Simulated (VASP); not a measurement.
# MgAu: relaxation of volume and atoms at fixed shape with PBEsol

The system is MgAu.

```
Mg Au
1.0
     3.25900    0.00000    0.00000
     0.00000    3.25900    0.00000
     0.00000    0.00000    3.25900
Mg Au
1 1
Direct
  0.50000 0.50000 0.50000
  0.00000 0.00000 0.00000
```

```yaml
Program: VASP 6.6.1
Task: relaxation of volume and atoms at fixed shape
Functional: PBEsol
Potentials_or_basis: VASP PAW PBE potentials, release 64 (Mg, Au)
Cutoff: 600 eV
k_mesh: 7 × 7 × 7
Occupations: methfessel-paxton, width 0.05 eV
Spin: no spin polarisation
Dipole_correction: no
Further_INCAR_settings: ALGO = Normal; EDIFF = 1e-06; IBRION = 2; EDIFFG = -0.03; NSW = 80; ISIF = 8
```

| Quantity | Value |
| --- | --- |
| Relaxed volume | 17.17 Å³/atom |
| Relaxed cell | a = 3.250 Å, b = 3.250 Å, c = 3.250 Å, α = 90.00°, β = 90.00°, γ = 90.00° |
| Space group after relaxing (to 0.05 Å) | Pm-3m (No. 221) |
| Energy gained by relaxing | 0.3 meV/atom |
| Ionic steps | 3 |
| Pressure after relaxing | 0.0 GPa |

Step by step:
| step | energy change (eV) | largest force (eV/Å) | pressure (GPa) | volume (Å³) |
| --- | --- | --- | --- | --- |
| 1 | 0.0000 | 0.0000 | -0.76 | 34.61 |
| 2 | -0.0005 | 0.0000 | 0.32 | 34.20 |
| 3 | -0.0007 | 0.0000 | 0.02 | 34.33 |

Final structure:
```
Mg Au
1.0
     3.25016    0.00000    0.00000
     0.00000    3.25016    0.00000
     0.00000    0.00000    3.25016
Mg Au
1 1
Direct
  0.50000 0.50000 0.50000
  0.00000 0.00000 0.00000
```

Levels at points of the mesh, in eV from the Fermi level:
```csv
k point,band 2,band 3,band 4,band 5,band 6,band 7,band 8,band 9,band 10
"(0.00, 0.00, 0.00)",-5.95,-5.95,-4.15,-4.15,-4.15,5.35,5.35,5.35,8.87
```

Run time: 14 s on 1 thread of Intel(R) Xeon(R) Platinum 8559C (Emerald Rapids), with other jobs on the host, peak memory 0.16 GiB.

Caveat: the PAW data sets were made with another functional, which shifts forces and pressure a little; spin-orbit coupling is left out, which moves the levels of the heavy elements.
